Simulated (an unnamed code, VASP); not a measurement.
# FeS2 (Marcasite) in two plane-wave programs

Wanted: the spread between two codes on one cell, functional and k mesh.

Program: the unnamed code. Level of theory: plane waves, with VASP 6.6.1 beside it; band structure at PBE, DFT+U. Results are calculated unless marked as measured.

The database entry behind the starting cell differs from later determinations by our own check (an axis about 0.6 % short against later determinations), so it need not match the best structure at ambient conditions.

In doubt: warnings of the run leave room for a lower electronic state, so energies may not be the lowest and differences between runs may mislead.

### 1. Set-up

The structure is orthorhombic, space group Pnnm (No. 58). The conventional cell has a = 4.440 Å, b = 5.390 Å, c = 3.370 Å, α = 90.00°, β = 90.00°, γ = 90.00°. Nearest to Fe lie 6 S at 2.21 to 2.24 Å. Nearest to S lie 3 Fe at 2.21 to 2.24 Å and 1 S at 2.25 Å. Farther neighbours and most contacts between anions are not listed.

### 2. The unnamed code: band structure, PBE, DFT+U

The unnamed code runs on its default PAW (the set named soft_2) files.

Levels along a path test the potential and the projectors away from the mesh points.

Input file input.yaml:

```yaml
crystal:
  lattice:
    - [4.44, 0.0, 0.0]
    - [0.0, 5.39, 0.0]
    - [0.0, 0.0, 3.37]
  atoms:
    - { symbol: Fe, position: [0.0, 0.0, 0.0], spin: 3.0 }
    - { symbol: Fe, position: [0.5, 0.5, 0.5], spin: -3.0 }
    - { symbol: S, position: [0.203, 0.375, 0.0] }
    - { symbol: S, position: [0.297, 0.875, 0.5] }
    - { symbol: S, position: [0.797, 0.625, 0.0] }
    - { symbol: S, position: [0.703, 0.125, 0.5] }
hamiltonian:
  xc: pbe
  pseudopotentials: { kind: paw }
  hubbard: { sites: [{ species: Fe, l: d, u_eff: 5.0 }] }
magnetization:
  spin_polarized: true
kpoints:
  mp_grid: { grid: [4, 4, 4] }
  band_path:
    path:
      - [0.0, 0.0, 0.0]
      - [0.0, 0.0, 0.18182]
      - [0.0, 0.0, 0.40909]
      - [0.09091, 0.0, 0.5]
      - [0.31818, 0.0, 0.5]
      - [0.5, 0.0, 0.5]
      - [0.5, 0.0, 0.27273]
      - [0.5, 0.0, 0.04545]
      - [0.36364, 0.0, 0.0]
      - [0.13636, 0.0, 0.0]
      - [0.0, 0.04545, 0.0]
      - [0.0, 0.27273, 0.0]
      - [0.0, 0.5, 0.0]
      - [0.0, 0.5, 0.18182]
      - [0.0, 0.5, 0.40909]
      - [0.04545, 0.5, 0.5]
      - [0.27273, 0.5, 0.5]
      - [0.5, 0.5, 0.5]
      - [0.5, 0.5, 0.31818]
      - [0.5, 0.5, 0.09091]
      - [0.40909, 0.5, 0.0]
      - [0.18182, 0.5, 0.0]
      - [0.5, 0.0, 0.0]
      - [0.5, 0.22727, 0.0]
      - [0.5, 0.45455, 0.0]
      - [0.0, 0.36364, 0.5]
      - [0.0, 0.13636, 0.5]
      - [0.5, 0.04545, 0.5]
      - [0.5, 0.27273, 0.5]
      - [0.5, 0.5, 0.5]
    npoints: 1
scf:
  occupations: { method: gaussian, width: 0.01 }
  n_extra_bands: 14
output:
  forces: true
  stress: true
  eigenvalues: true
```

Run with:

```console
$ dft run input.yaml --threads 4 --pin off --max-ram 9216MiB --backend cpu --events-out ev --progress --plain --runs-dir out
```

Numbers of over 12 decimals in the logs are rounded to 6 here.

Log:

```text
Fe: projections on atomic orbitals take those of the free atom [Ne] 3s2 3p6 3d6 4s2, of charge +0.00 (hamiltonian.pseudopotentials.projection_atoms); the dataset's partial waves leave at most 1.1e-6 of an orbital's norm unspanned inside its sphere
S: projections on atomic orbitals take those of the free atom [Ne] 3s2 3p4, of charge +0.00 (hamiltonian.pseudopotentials.projection_atoms); the dataset's partial waves leave at most 1.6e-7 of an orbital's norm unspanned inside its sphere
scf.n_extra_bands = 14 over 28 filled bands (N_el = 56.0): the run solves 42 bands
Engine: dft, x86_64-unknown-linux-gnu
Pseudopotentials: kind: paw
Pseudopotential: Fe, paw, valence charge 16, recommended cutoff 420 eV (normal), Fe.paw
Pseudopotential: S, paw, valence charge 6, recommended cutoff 420 eV (normal), S.paw
Functional definition: PBE
  parameter kappa = 0.804
  parameter beta = 0.066725
  exchange = pbe_x(kappa = kappa, mu = beta*pi^2/3)
  correlation = pbe_c(beta = beta)
Crystal: 6 atoms, lattice volume = 80.649 Å³
Basis set: ecut = 420 eV, 1587 PW (Γ), exchange–correlation on 60×80×48 points (8 copies of the dense FFT grid, shifted against one another)
Bands: 42, of which v1, the nominal top of the filled ones, is band 28 counted from 1 (27 counted from 0)
Symmetry: 4 space group operations
Space group: P2/m (ITA 10), of the structure as read, at distance tolerance 4.3e-5 Å
Magnetic group: BNS 58.397 (UNI 495), of the structure as read, at distance tolerance 4.3e-5 Å
k-points: 30 of 64
Non-local potential: Fe, projectors of the file, l = 0: 3, l = 1: 2, l = 2: 3, l = 3: 1
Non-local potential: S, projectors of the file, l = 0: 2, l = 1: 2, l = 2: 2
PAW form: soft (Blöchl's): semilocal exchange-correlation on the pseudo side does not see the compensation charge
PAW one-centre angular grid: Fe, 590 points (default); XC on 64 Gauss nodes
PAW one-centre angular grid: S, 110 points (default); XC on 64 Gauss nodes
Initial density: superposition of atomic densities (chi_scale 0.1, normalization cell, long waves kept (reshape's long-wave potential 0.00 eV rms))
Starting moments: Σ|m| = 6 μB on 2 of 6 sites
Starting magnetic order: altermagnet, d-wave, planar spin-momentum locking; spin-degenerate planes through Γ normal to [0 1 0], [1 0 0] of the run's lattice
Initial wavefunctions: pseudopotential atomic-orbital guess
Functional: x = pbe(κ = 0.804, μ = 0.219515), c = pbe(β = 0.066725)
SCF iter   1: F=—  HF=-12563.552589 eV  |F-HF|=—  |Δ(HF+E_count)|=         —  Δρ=6.14e-2 (↑6.14e-2 ↓6.13e-2)  dr2=1.34e1  dr2_m=6.19e-1  M=0.000 μB ∫|m|=4.925 μB  β_m=0.30  ethr=3.10e-3  ⟨swp⟩=6.0  Hψ=10583  notcnv=0  defer=56
preconditioner: auto → Kerker (q_TF=auto, 2.567 Å⁻¹)  [metal: Δε(μ)=0.004 eV  Ē_g=11.686 eV  σ=0.010 eV  W_gap=0.22  n_scr=20 (ndim 8)  ℏωp=26.2 eV  f_vac=0.000  D(μ)=16.18/eV (n_scr^D=296)]
spin=Collinear: Kerker preconditioning applied to the charge; magnetization (m = ρ↑ − ρ↓) channel mixes plain (no charge-response kernel on spin).
SCF iter   2: F=—  HF=-12562.746896 eV  |F-HF|=—  |Δ(HF+E_count)|=   8.06e-1  Δρ=3.26e-2 (↑3.26e-2 ↓3.26e-2)  dr2=1.57e0  dr2_m=1.38e-1  M=0.000 μB ∫|m|=5.884 μB  β_m=1.00  ethr=3.10e-3  ⟨swp⟩=3.0  Hψ=5201  notcnv=0  defer=450
preconditioner: auto → Resta (q_TF=auto, 2.567 Å⁻¹)  ε∞=6.1  [insulator: Δε(μ)=0.014 eV  Ē_g=11.590 eV  σ=0.010 eV  W_gap=0.68  n_scr=20 (ndim 8)  ℏωp=26.2 eV  f_vac=0.000  D(μ)=2.18/eV (n_scr^D=14)  ε∞_Penn≈6.1]
spin=Collinear: Resta preconditioning applied to the charge; magnetization (m = ρ↑ − ρ↓) channel mixes plain (no charge-response kernel on spin).
SCF iter   3: F=—  HF=-12562.767049 eV  |F-HF|=—  |Δ(HF+E_count)|=   2.02e-2  Δρ=1.95e-2 (↑1.95e-2 ↓1.95e-2)  dr2=1.01e0  dr2_m=1.85e-2  M=0.001 μB ∫|m|=5.885 μB  β_m=0.30  ethr=2.79e-3  ⟨swp⟩=2.3  Hψ=3612  notcnv=0  defer=450
SCF iter   4: F=—  HF=-12562.783461 eV  |F-HF|=—  |Δ(HF+E_count)|=   1.64e-2  Δρ=1.24e-2 (↑1.24e-2 ↓1.18e-2)  dr2=1.44e-1  dr2_m=7.94e-2  M=-0.006 μB ∫|m|=6.188 μB  β_m=1.00  ethr=1.81e-3  ⟨swp⟩=2.3  Hψ=3743  notcnv=0  defer=450
SCF iter   5: F=—  HF=-12562.929594 eV  |F-HF|=—  |Δ(HF+E_count)|=   1.46e-1  Δρ=5.73e-3 (↑5.73e-3 ↓5.42e-3)  dr2=2.89e-2  dr2_m=1.01e-2  M=-0.000 μB ∫|m|=6.151 μB  β_m=0.30  ethr=2.58e-4  ⟨swp⟩=2.0  Hψ=3293  notcnv=0  defer=450
SCF iter   6: F=—  HF=-12563.128317 eV  |F-HF|=—  |Δ(HF+E_count)|=   1.99e-1  Δρ=6.04e-3 (↑4.46e-3 ↓6.04e-3)  dr2=1.39e-2  dr2_m=1.68e-2  M=0.000 μB ∫|m|=6.115 μB  β_m=0.30  ethr=5.16e-5  ⟨swp⟩=2.5  Hψ=4231  notcnv=0  defer=450
Mixer restart at iter 6: flushing history
spin-set hold released at iteration 6 (site moments contracting): the magnetisation degrees of freedom join the quasi-Newton model from the next iteration; the mixer history was flushed
SCF iter   7: F=—  HF=-12563.265227 eV  |F-HF|=—  |Δ(HF+E_count)|=   1.37e-1  Δρ=6.30e-3 (↑6.30e-3 ↓4.92e-3)  dr2=1.67e-2  dr2_m=1.76e-2  M=0.000 μB ∫|m|=6.092 μB  β_m=0.65  ethr=2.49e-5  ⟨swp⟩=2.5  Hψ=3365  notcnv=0  defer=448
SCF iter   8: F=—  HF=-12563.511087 eV  |F-HF|=—  |Δ(HF+E_count)|=   2.46e-1  Δρ=1.44e-2 (↑7.74e-3 ↓1.44e-2)  dr2=3.63e-1  dr2_m=1.81e-2  M=-0.000 μB ∫|m|=6.029 μB  β_m=0.26  ethr=2.49e-5  ⟨swp⟩=3.3  Hψ=5039  notcnv=0  defer=448  recentre
[...]
SCF iter   7: F=-12564.323432 eV  HF=-12564.323432 eV  |F-HF|=3.31e-8  |Δ(HF+E_count)|=  5.64e-11  Δρ=4.90e-6 (↑4.90e-6 ↓2.91e-6)  dr2=3.42e-8  dr2_m=1.62e-9  M=-2.000 μB ∫|m|=2.592 μB  ethr=6.08e-11  ⟨swp⟩=1.0  Hψ=7091  notcnv=0
SCF 4 converged in 7 iterations: F = -12564.323432 eV  dr2 = 3.42e-8
  greatest PAW one-centre occupation: 1.003 electrons in one spin orbital (limit 2), on the Fe atom at site 1 (counted from 0), in its partial waves of l = 1
iter 1 solved again at ethr=1.14e-10 eV; its pass at ethr=1.79e-6 eV (dr2=6.39e-8 eV) is discarded
SCF iter   1: F=—  HF=-12563.805970 eV  |F-HF|=—  |Δ(HF+E_count)|=         —  Δρ=5.26e-6 (↑5.17e-6 ↓5.26e-6)  dr2=7.70e-8  dr2_m=3.05e-10  M=0.031 μB ∫|m|=4.887 μB  ethr=1.14e-10  ⟨swp⟩=1.0  Hψ=26221  notcnv=0
spin=Collinear: Resta preconditioning applied to the charge; magnetization (m = ρ↑ − ρ↓) channel mixes plain (no charge-response kernel on spin).
SCF iter   2: F=—  HF=-12563.717167 eV  |F-HF|=—  |Δ(HF+E_count)|=   8.88e-2  Δρ=2.05e-2 (↑1.91e-2 ↓2.05e-2)  dr2=1.23e0  dr2_m=6.06e-3  M=-0.021 μB ∫|m|=6.171 μB  ethr=1.79e-6  ⟨swp⟩=1.0  Hψ=14592  notcnv=0
SCF iter   3: F=—  HF=-12563.538476 eV  |F-HF|=—  |Δ(HF+E_count)|=   1.79e-1  Δρ=5.10e-3 (↑3.74e-3 ↓5.10e-3)  dr2=4.53e-2  dr2_m=2.60e-3  M=-0.031 μB ∫|m|=6.435 μB  ethr=2.25e-6  ⟨swp⟩=1.0  Hψ=9999  notcnv=0
an SCF towards Hund's moment on open shells that bore less, with the run's symmetry operations kept, reached no lower state that the run goes on to. This is no proof of a minimum
Symmetry: 2 space group operations
k-points: 36 of 64
iter 1 solved again at ethr=1.14e-10 eV; its pass at ethr=1.79e-6 eV (dr2=6.38e-8 eV) is discarded
SCF iter   1: F=—  HF=-12563.805970 eV  |F-HF|=—  |Δ(HF+E_count)|=         —  Δρ=5.26e-6 (↑5.17e-6 ↓5.26e-6)  dr2=7.70e-8  dr2_m=3.05e-10  M=0.031 μB ∫|m|=4.887 μB  ethr=1.14e-10  ⟨swp⟩=1.0  Hψ=31454  notcnv=0
spin=Collinear: Resta preconditioning applied to the charge; magnetization (m = ρ↑ − ρ↓) channel mixes plain (no charge-response kernel on spin).
SCF iter   2: F=—  HF=-12563.804463 eV  |F-HF|=—  |Δ(HF+E_count)|=   1.51e-3  Δρ=9.99e-4 (↑9.67e-4 ↓9.99e-4)  dr2=3.31e-3  dr2_m=2.23e-5  M=0.036 μB ∫|m|=4.886 μB  ethr=1.79e-6  ⟨swp⟩=1.0  Hψ=11289  notcnv=0
SCF iter   3: F=—  HF=-12563.805924 eV  |F-HF|=—  |Δ(HF+E_count)|=   1.46e-3  Δρ=1.80e-4 (↑1.80e-4 ↓1.63e-4)  dr2=9.19e-5  dr2_m=2.73e-6  M=-0.027 μB ∫|m|=4.921 μB  ethr=1.79e-6  ⟨swp⟩=1.0  Hψ=8200  notcnv=0
SCF iter   4: F=—  HF=-12563.806171 eV  |F-HF|=—  |Δ(HF+E_count)|=   2.46e-4  Δρ=5.38e-5 (↑5.29e-5 ↓5.38e-5)  dr2=8.01e-6  dr2_m=5.00e-7  M=-0.002 μB ∫|m|=4.927 μB  ethr=2.09e-7  ⟨swp⟩=1.0  Hψ=8273  notcnv=0
an SCF along what the orbitals of the run's state read of its open shells (or to have them read: on a GPU, or by another smearing), with 2 of the crystal's symmetry operations given up (36 k-points in place of 30), reached no lower state that the run goes on to. This is no proof of a minimum
WARN: an SCF from ferromagnetic starting moments (-3.00, -3.00, 0.00, 0.00, 0.00, 0.00 Bohr magnetons, atom by atom) was not made, by what the run has read of turns of its moments that order reads lower: the deck asks for what bars it, or types moments that do (magnetization.spin_polarized, in the input reference, names some of the keys), or the run goes by scf.lower_state_search: light, the default, which as a rule tries one only behind a close that has lost an order of both signs, or on which an open d or half-filled 4f shell of a PAW file has lost a moment that was set nearer to Hund's than to what is left; [rest of the remark cut]
NSCF: frozen V_eff on 30 k-points
SCF converged after 81 iterations
Magnetization: 0.0313 μB (28.0156 up, 27.9844 down)
Absolute magnetization: 4.8854 μB (∫|ρ↑−ρ↓|, with the PAW one-centre terms)
Spin contamination: 2.3093 ħ² per cell (⟨S²⟩ above its minimum at these occupations)
Per-site moments (μB) at R_I (Å): [(2.072566, 0.912905), (-2.043289, 0.912905), (-0.015881, 0.912905), (0.016001, 0.912905), (-0.015881, 0.912905), (0.016001, 0.912905)]
Free energy (F): -12563.805970 eV
Harris-Foulkes:  -12563.805970 eV  (|F-HF|=7.08e-8)
Internal energy: -12563.805849 eV  (E = F + TS)
E sigma→0 (E₀):  -12563.805910 eV
Entropy (-TS):   -0.000121 eV (-0.020 meV/atom)
Fermi energy:    13.498503 eV
--- Per-component energies (eV) ---
  E_band       = -493.508886
  E_kinetic    = 1146.835627
  E_local      = -6164.391234  (includes V_loc(G=0)·N_el)
  E_nonlocal   = 559.260056
  E_hartree    = 2635.686234
  E_xc         = -630.274525
  E_vxc        = -661.881779  (∫ρ·V_xc dr)
  E_hubbard    = 5.369968  (on-site DFT+U / exact-exchange correction)
  E_vhub       = -23.308454  (the Hubbard potential's part of the band-sum identity)
  E_paw        = -5137.150727  (= ΣΔE_a)
  E_vpaw       = -621.417474  (= ΣTr[D̂ρ^β])
  E_aug_tail   = 0.001663  (compensation charges beyond the density's cutoff)
  E_ewald      = -4979.142911
  E_smearing   = -0.000121  (= −TS)
  E_closure    = -0.000000  (closes the sum)
  Σ components = -12563.805970   (vs F -12563.805970, Δ=0.00e0)
--- Forces (eV/Å), atoms counted from 1 ---
  atom   1  Fe     0.00000000    -0.00000000     0.00000000
  atom   2  Fe     0.00000000     0.00000000     0.00000000
  atom   3  S     -1.84698185     0.50638801     0.00000000
  atom   4  S      1.87619759     0.49391493     0.00000000
  atom   5  S      1.84698185    -0.50638801    -0.00000000
  atom   6  S     -1.87619759    -0.49391493    -0.00000000
  max |Σ_I F_I| component: 2.22e-16 eV/Å
--- Stress (GPa, compression-positive) ---
       24.451386       0.062224      -0.000000
        0.062197      20.145575       0.000000
       -0.000000       0.000000      29.179877
  P = ⅓ Tr σ = 24.5923 GPa (245.923 kbar)
--- Band table (eV; the first three rows and the last of 60) ---
  k-point 0 ↑: bands = [... 24 lower, 10.7814, 11.3264, 11.3669, 13.4569, 13.9864, 14.8223, 15.0161, 15.5056, ... 10 higher]
  k-point 1 ↑: bands = [... 24 lower, 10.2489, 10.5843, 11.2289, 13.4276, 13.6678, 14.1705, 15.2196, 15.8384, ... 10 higher]
  k-point 2 ↑: bands = [... 24 lower, 10.2991, 10.8936, 11.0192, 12.3663, 13.4647, 14.2989, 14.6801, 15.5602, ... 10 higher]
  k-point 29 ↓: bands = [... 24 lower, 10.4663, 10.5253, 11.4174, 13.8280, 13.9604, 14.2304, 14.3498, 15.8486, ... 10 higher]
Occupation matrices written to <dir>
```

Run time: 59 s. Hardware: 4 threads of AMD EPYC 9R14 (Zen 4), shared host; peak memory 1 GiB; 3.6 min of CPU time.

(Part 1 of 2 ends here.)

[Lines on the potential files, build, host, timing and source positions are cut from VASP's logs without a mark.]

[Logs are printed without paths, hosts, clocks, repeated set-up lines and the standing remarks that a program may print on its own settings, such as how far it seeks lower states.]

[Hosts, paths, dates, database ids (printed as entryN), source tags and the programs' standing remarks are cut or masked in the printed files.]
